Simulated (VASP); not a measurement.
# SrZn2 (Imma) in VASP: single point with r2SCAN

Aim: the single point of SrZn2 with r2SCAN.

Everything below comes from runs of VASP 6.6.1. Logs are shortened: lines on timing, memory, paths and dates and some standing lists are left out, and cuts for length are marked.

## (1) The cell of the first run

The structure is orthorhombic, space group Imma (No. 74). Conventional cell: a = 4.775 Å, b = 7.784 Å, c = 7.714 Å, α = 90.00°, β = 90.00°, γ = 90.00°. Within 4.3 Å of Sr (site symmetry mm2) lie 12 Zn at 3.23 to 3.55 Å and 4 Sr at 3.89 to 3.97 Å. Zn (site symmetry m) has 4 Zn at 2.73 to 2.83 Å and 6 Sr at 3.23 to 3.55 Å within 3.6 Å.

## (2) Single point, r2SCAN

The input, POSCAR:

```
SrZn2
1.0
   -2.3875370000      3.8919265800      3.8570939500
    2.3875370000     -3.8919265800      3.8570939500
    2.3875370000      3.8919265800     -3.8570939500
Sr Zn
2 4
Direct
    0.3011260485      0.0511260485      0.2500000000
    0.6988739515      0.9488739515      0.7500000000
    0.2685921597      0.3365371000      0.9320550596
    0.9044820404      0.3365371000      0.5679449404
    0.7314078403      0.6634629000      0.0679449404
    0.0955179596      0.6634629000      0.4320550596
```

The input, INCAR.step1:

```
PREC     = Accurate       # precision mode
ENCUT    = 520            # plane-wave cutoff, eV
ISMEAR   = -1             # smearing method
SIGMA    = 0.1            # smearing width, eV
LREAL    = F              # projectors in reciprocal space
LASPH    = T              # aspherical terms in the spheres
NELM     = 100            # most SCF steps
NBANDS   = 43             # bands
GGA      = PE             # functional
ALGO     = Normal         # electronic algorithm
EDIFF    = 1E-4           # SCF threshold, eV
LWAVE    = T              # write WAVECAR
LCHARG   = F              # write CHGCAR
```

The input, INCAR.step2:

```
PREC     = Accurate       # precision mode
ENCUT    = 520            # plane-wave cutoff, eV
EDIFF    = 1E-7           # SCF threshold, eV
ISMEAR   = -1             # smearing method
SIGMA    = 0.1            # smearing width, eV
LREAL    = F              # projectors in reciprocal space
LASPH    = T              # aspherical terms in the spheres
NELM     = 100            # most SCF steps
ALGO     = Normal         # electronic algorithm
ISIF     = 2              # what is computed and relaxed
LWAVE    = F              # write WAVECAR
LCHARG   = F              # write CHGCAR
METAGGA  = R2SCAN         # meta-GGA
LMIXTAU  = T            
NBANDS   = 43             # bands
ISTART   = 1
```

The input, KPOINTS:

```
regular mesh
0
Gamma
  8 8 8
```

Potentials or basis: VASP PAW PBE potentials, release 64 (Sr_sv, Zn).

On the command line:

```
cat potpaw_PBE.64/Sr_sv/POTCAR potpaw_PBE.64/Zn/POTCAR > POTCAR
cp INCAR.step1 INCAR
mpirun -np 1 vasp_std > vasp.out
cp INCAR.step2 INCAR
mpirun -np 1 vasp_std > vasp.out
```

OUTCAR:

```text
PREC = Accurate
   ENCUT = 520
   EDIFF = 1E-7
   ISMEAR = -1
   LREAL = F
   LASPH = T
   NELM = 100
   ISIF = 2
   METAGGA = R2SCAN
   ISTART = 1

 ion  position               nearest neighbor table
   1  0.301  0.051  0.250-   3 3.23   4 3.23   4 3.23   3 3.23   6 3.31   5 3.31   3 3.31   4 3.31
                             5 3.55   5 3.55   6 3.55   6 3.55   2 3.89   2 3.89   2 3.97   2 3.97
   2  0.699  0.949  0.750-   5 3.23   6 3.23   6 3.23   5 3.23   4 3.31   3 3.31   5 3.31   6 3.31
                             3 3.55   3 3.55   4 3.55   4 3.55   1 3.89   1 3.89   1 3.97   1 3.97
   3  0.269  0.337  0.932-   5 2.73   6 2.74   6 2.74   4 2.83   1 3.23   1 3.23   2 3.31   1 3.31
                             2 3.55   2 3.55
   4  0.904  0.337  0.568-   6 2.73   5 2.74   5 2.74   3 2.83   1 3.23   1 3.23   2 3.31   1 3.31
                             2 3.55   2 3.55
   5  0.731  0.663  0.068-   3 2.73   4 2.74   4 2.74   6 2.83   2 3.23   2 3.23   1 3.31   2 3.31
                             1 3.55   1 3.55
   6  0.096  0.663  0.432-   4 2.73   3 2.74   3 2.74   5 2.83   2 3.23   2 3.23   1 3.31   2 3.31
                             1 3.55   1 3.55

  LATTYP: Found a body centered orthorhombic cell.
 ALAT       =     4.7750740000
 B/A-ratio  =     1.6155116968
 C/A-ratio  =     1.6301010539

  Lattice vectors:

 A1 = (   2.3875370000,  -3.8919265800,  -3.8570939500)
 A2 = (  -2.3875370000,  -3.8919265800,   3.8570939500)
 A3 = (  -2.3875370000,   3.8919265800,  -3.8570939500)

Analysis of symmetry for initial positions (statically):
=====================================================================
 Subroutine PRICEL returns:
 Original cell was already a primitive cell.

 Routine SETGRP: Setting up the symmetry group for a
 body centered orthorhombic supercell.

 Subroutine GETGRP returns: Found  8 space group operations
 (whereof  4 operations were pure point group operations)
 out of a pool of  8 trial point group operations.

The static configuration has the point symmetry C_2h.
 The point group associated with its full space group is D_2h.

Analysis of symmetry for dynamics (positions and initial velocities):
=====================================================================
 Subroutine PRICEL returns:
 Original cell was already a primitive cell.

 Routine SETGRP: Setting up the symmetry group for a
 body centered orthorhombic supercell.

 Subroutine GETGRP returns: Found  8 space group operations
 (whereof  4 operations were pure point group operations)
 out of a pool of  8 trial point group operations.

The dynamic configuration has the point symmetry C_2h.
 The point group associated with its full space group is D_2h.

 Subroutine INISYM returns: Found  8 space group operations
 (whereof  4 operations are pure point group operations),
 and found     1 'primitive' translations

----------------------------------------------------------------------------------------

                                     Primitive cell

  volume of cell :     143.3623

  direct lattice vectors                    reciprocal lattice vectors
    -2.387537000  3.891926580  3.857093950     0.000000000  0.128471077  0.129631273
     2.387537000 -3.891926580  3.857093950     0.209420838  0.000000000  0.129631273
     2.387537000  3.891926580 -3.857093950     0.209420838  0.128471077  0.000000000

  length of vectors
     5.977005870  5.977005870  5.977005870     0.182507766  0.246295259  0.245686600

  position of ions in fractional coordinates (direct lattice)
     0.301126049  0.051126049  0.250000000
     0.698873951  0.948873951  0.750000000
     0.268592160  0.336537100  0.932055060
     0.904482040  0.336537100  0.567944940
     0.731407840  0.663462900  0.067944940
     0.095517960  0.663462900  0.432055060

  ion indices of the primitive-cell ions
   primitive index   ion index
                 1           1
                 2           2
                 3           3
                 4           4
                 5           5
                 6           6

----------------------------------------------------------------------------------------

 KPOINTS: regular mesh

Automatic generation of k-mesh.
 Grid dimensions read from file:
 generate k-points for:    8    8    8

 Generating k-lattice:

  Cartesian coordinates                     Fractional coordinates (reciprocal lattice)
     0.000000000  0.016058885  0.016203909     0.125000000  0.000000000  0.000000000
     0.026177605  0.000000000  0.016203909     0.000000000  0.125000000  0.000000000
     0.026177605  0.016058885  0.000000000     0.000000000  0.000000000  0.125000000

  Length of vectors
     0.022813471  0.030786907  0.030710825

  Shift w.r.t. Gamma in fractional coordinates (k-lattice)
     0.000000000  0.000000000  0.000000000

 Subroutine IBZKPT returns following result:
 ===========================================

 Found     95 irreducible k-points:

 Following reciprocal coordinates:
            Coordinates               Weight
  0.000000  0.000000  0.000000      1.000000
  0.125000  0.000000  0.000000      4.000000
  0.250000  0.000000  0.000000      4.000000
  0.375000  0.000000 -0.000000      4.000000
  0.500000  0.000000  0.000000      2.000000
  0.000000  0.125000  0.000000      4.000000
[... 16 lines left out ...]
  0.125000  0.375000  0.000000      8.000000
  0.250000  0.375000  0.000000      8.000000
 [... further k-points ...]
   k-points           NKPTS =     95   k-points in BZ     NKDIM =     95   number of bands    NBANDS=     43
   number of dos      NEDOS =    301   number of ions     NIONS =      6
   total plane-waves  NPLWV = 110592
   dimension x,y,z NGX =    48 NGY =   48 NGZ =   48
   dimension x,y,z NGXF=    96 NGYF=   96 NGZF=   96
   ions per type =               2   4
   NGX,Y,Z   is equivalent  to a cutoff of  13.35, 13.35, 13.35 a.u.
   NGXF,Y,Z  is equivalent  to a cutoff of  26.70, 26.70, 26.70 a.u.
 SYSTEM =  unknown system
   PREC   = accura    normal or accurate (medium, high low for compatibility)
   ISTART =      1    job   : 0-new  1-cont  2-samecut
   ICHARG =      0    charge: 1-file 2-atom 10-const
   ISPIN  =      1    spin polarized calculation?
   LNONCOLLINEAR =      F non collinear calculations
   LSORBIT =      F    spin-orbit coupling
   LASPH  =      T    aspherical Exc in radial PAW
   ENCUT  =  520.0 eV  38.22 Ry    6.18 a.u.  11.11 11.11 11.11*2*pi/ulx,y,z
   NELM   =    100;   NELMIN=  2; NELMDL=  0     # of ELM steps
   EDIFF  = 0.1E-06   stopping-criterion for ELM
   LREAL  =      F    real-space projection
   EDIFFG = 0.1E-05   stopping-criterion for IOM
   NSW    =      0    number of steps for IOM
   IBRION =     -1    ionic relax: 0-MD 1-quasi-New 2-CG
   NFREE  =      0    steps in history (QN), initial steepest desc. (CG)
   ISIF   =      2    stress and relaxation
   ISYM   =      2    0-nonsym 1-usesym 2-fastsym
   POTIM  = 0.5000    time-step for ionic-motion
   TEBEG  =    0.0;   TEEND  =   0.0 temperature during run
   PSTRESS=    0.0 pullay stress
   NELECT =      68.0000    total number of electrons
   NUPDOWN=      -1.0000    fix difference up-down
   EMIN   =  10.00;   EMAX   =-10.00  energy-range for DOS
   EFERMI =   0.00;   METHOD = LEGACY
   ISMEAR =    -1;   SIGMA  =   0.10  broadening in eV -4-tet -1-fermi 0-gaus
   EFERMI_NEDOS =   21; number of points for ismear=-14 and -15
   IALGO  =     38    algorithm
   IMIX   =      4    mixing-type and parameters
     AMIX     =   0.40;   BMIX     =  1.00
     AMIX_MAG =   1.60;   BMIX_MAG =  1.00
  volume/ion in A,a.u.               =      23.89       161.24
  Fermi-wavevector in a.u.,A,eV,Ry     =   1.276731  2.412672 22.178077  1.630043
  Thomas-Fermi vector in A             =   2.409371
   LORBIT       =      0    0 simple, 1 ext, 2 COOP (PROOUT), +10 PAW based schemes
   METAGGA = R2SCAN    functional components
   LHFCALC =     F    Hartree Fock is set to
   AEXX    =    0.0000 exact exchange contribution
   IVDW    =     0    specifies the selected vdW correction
   LEPSILON=     F    determine dielectric tensor
   LRPA    =     F    only Hartree local field effects (RPA)
 non-spin polarized calculation
  energy-cutoff  :      520.00
  volume of cell :      143.36
 maximum number of plane-waves:      3893
 NGX is ok and might be reduce to    48
   NGX = 23   NGY = 23   NGZ = 23

 number of electron      67.9999987 magnetization

 Free energy of the ion-electron system (eV)
  ---------------------------------------------------
  ext. energy  EPLUGINS =         0.00000000
  ---------------------------------------------------
  free energy    TOTEN  =       -67.34477236 eV

  energy without entropy =      -67.23114218  energy(sigma->0) =      -67.28795727

 E-fermi :   2.3159     XC(G=0): -10.3896

 val. band max:        2.3151665539   @ k =  -0.1250   0.3750   0.0000
 cond. band min:       2.3260517193   @ k =  -0.1250   0.1250   0.1250
 fundamental gap:      0.0108851654
 Fermi energy:         2.3159340819

 k-point     1 :       0.0000    0.0000    0.0000
  band No.  band energies     occupation
      1     -34.6816      2.00000
      2     -34.6511      2.00000
      3     -16.2185      2.00000
      4     -16.1944      2.00000
      5     -16.0967      2.00000
      6     -16.0701      2.00000
[... 35 lines left out ...]
     42       6.4200      0.00000
     43       7.7301      0.00000

 k-point     2 :       0.1250    0.0000    0.0000
  band No.  band energies     occupation
      1     -34.6808      2.00000
      2     -34.6519      2.00000
      3     -16.2187      2.00000
      4     -16.1894      2.00000
      5     -16.0986      2.00000
      6     -16.0712      2.00000
[... 35 lines left out ...]
     42       6.3293      0.00000
     43       7.5305      0.00000

 k-point     3 :       0.2500    0.0000    0.0000
  band No.  band energies     occupation
      1     -34.6785      2.00000
      2     -34.6541      2.00000
      3     -16.2193      2.00000
      4     -16.1754      2.00000
      5     -16.1028      2.00000
      6     -16.0745      2.00000
[... 919 lines left out ...]
      6     -16.0604      2.00000
[... 35 lines left out ...]
     42       7.3512      0.00000
     43       7.8839      0.00000

 k-point    24 :       0.2500    0.3750    0.0000
  band No.  band energies     occupation
      1     -34.6696      2.00000
      2     -34.6607      2.00000
      3     -16.2266      2.00000
      4     -16.1902      2.00000
      5     -16.1796      2.00000
      6     -16.0597      2.00000
[... 35 lines left out ...]
     42       7.0667      0.00000
     43       7.5426      0.00000

 [... further k-points ...]

------------------------ aborting loop because EDIFF is reached ----------------------------------------

  FORCE on cell =-STRESS in cart. coord.  units (eV):
  Direction    XX          YY          ZZ          XY          YZ          ZX
  --------------------------------------------------------------------------------------
  -------------------------------------------------------------------------------------
  Total       -0.6372492     -0.5417848     -0.5385528      0.0000000      0.0000000      0.0000000
  in kB       -7.1217202     -6.0548366     -6.0187167      0.0000000      0.0000000      0.0000000
  external PRESSURE =      -6.3984245 kB  Pullay stress =       0.0000000 kB

 VOLUME and BASIS-vectors are now :
 -----------------------------------------------------------------------------
  energy-cutoff  :      520.00
  volume of cell :      143.36
      direct lattice vectors                 reciprocal lattice vectors
    -2.387537000  3.891926580  3.857093950     0.000000000  0.128471077  0.129631273
     2.387537000 -3.891926580  3.857093950     0.209420838  0.000000000  0.129631273
     2.387537000  3.891926580 -3.857093950     0.209420838  0.128471077  0.000000000

 POSITION                                       TOTAL-FORCE (eV/Angst)
 -----------------------------------------------------------------------------------
      0.00000      1.94596      0.39440        -0.000000      0.000000      0.006597
      2.38754      1.94596      3.46270         0.000000     -0.000000     -0.006597
      2.38754      3.36305     -1.26098        -0.000000      0.001749     -0.012723
     -0.00000      4.42080      2.59611         0.000000     -0.001749     -0.012723
      0.00000      0.52887      5.11808         0.000000     -0.001749      0.012723
      2.38754     -0.52887      1.26098        -0.000000      0.001749      0.012723
 -----------------------------------------------------------------------------------
    total drift:                                0.000000      0.000000     -0.000000

  FREE ENERGIE OF THE ION-ELECTRON SYSTEM (eV)
  ---------------------------------------------------
  free  energy   TOTEN  =       -67.3447723550 eV

  energy  without entropy=      -67.2311421803  energy(sigma->0) =      -67.28795727
```

Run time: 1.6 h. Hardware: 1 thread of Oxide Virtual Turin-like, shared host; peak memory 0.64 GiB.

Results:

```
Free energy            : -67.3448 eV
Pressure               : -0.6 GPa
Largest force          : 0.013 eV/Å
Band gap on the k mesh : zero (bands 34 and 35 overlap by 1.12 eV)
```

Forces on the atoms (eV/Å):
```
Sr   0.000  0.000  0.007
Sr   0.000  0.000 -0.007
Zn   0.000  0.002 -0.013
Zn   0.000 -0.002 -0.013
Zn   0.000 -0.002  0.013
Zn   0.000  0.002  0.013
```

Caveat: the PAW data sets were made with another functional, which shifts forces and pressure a little.
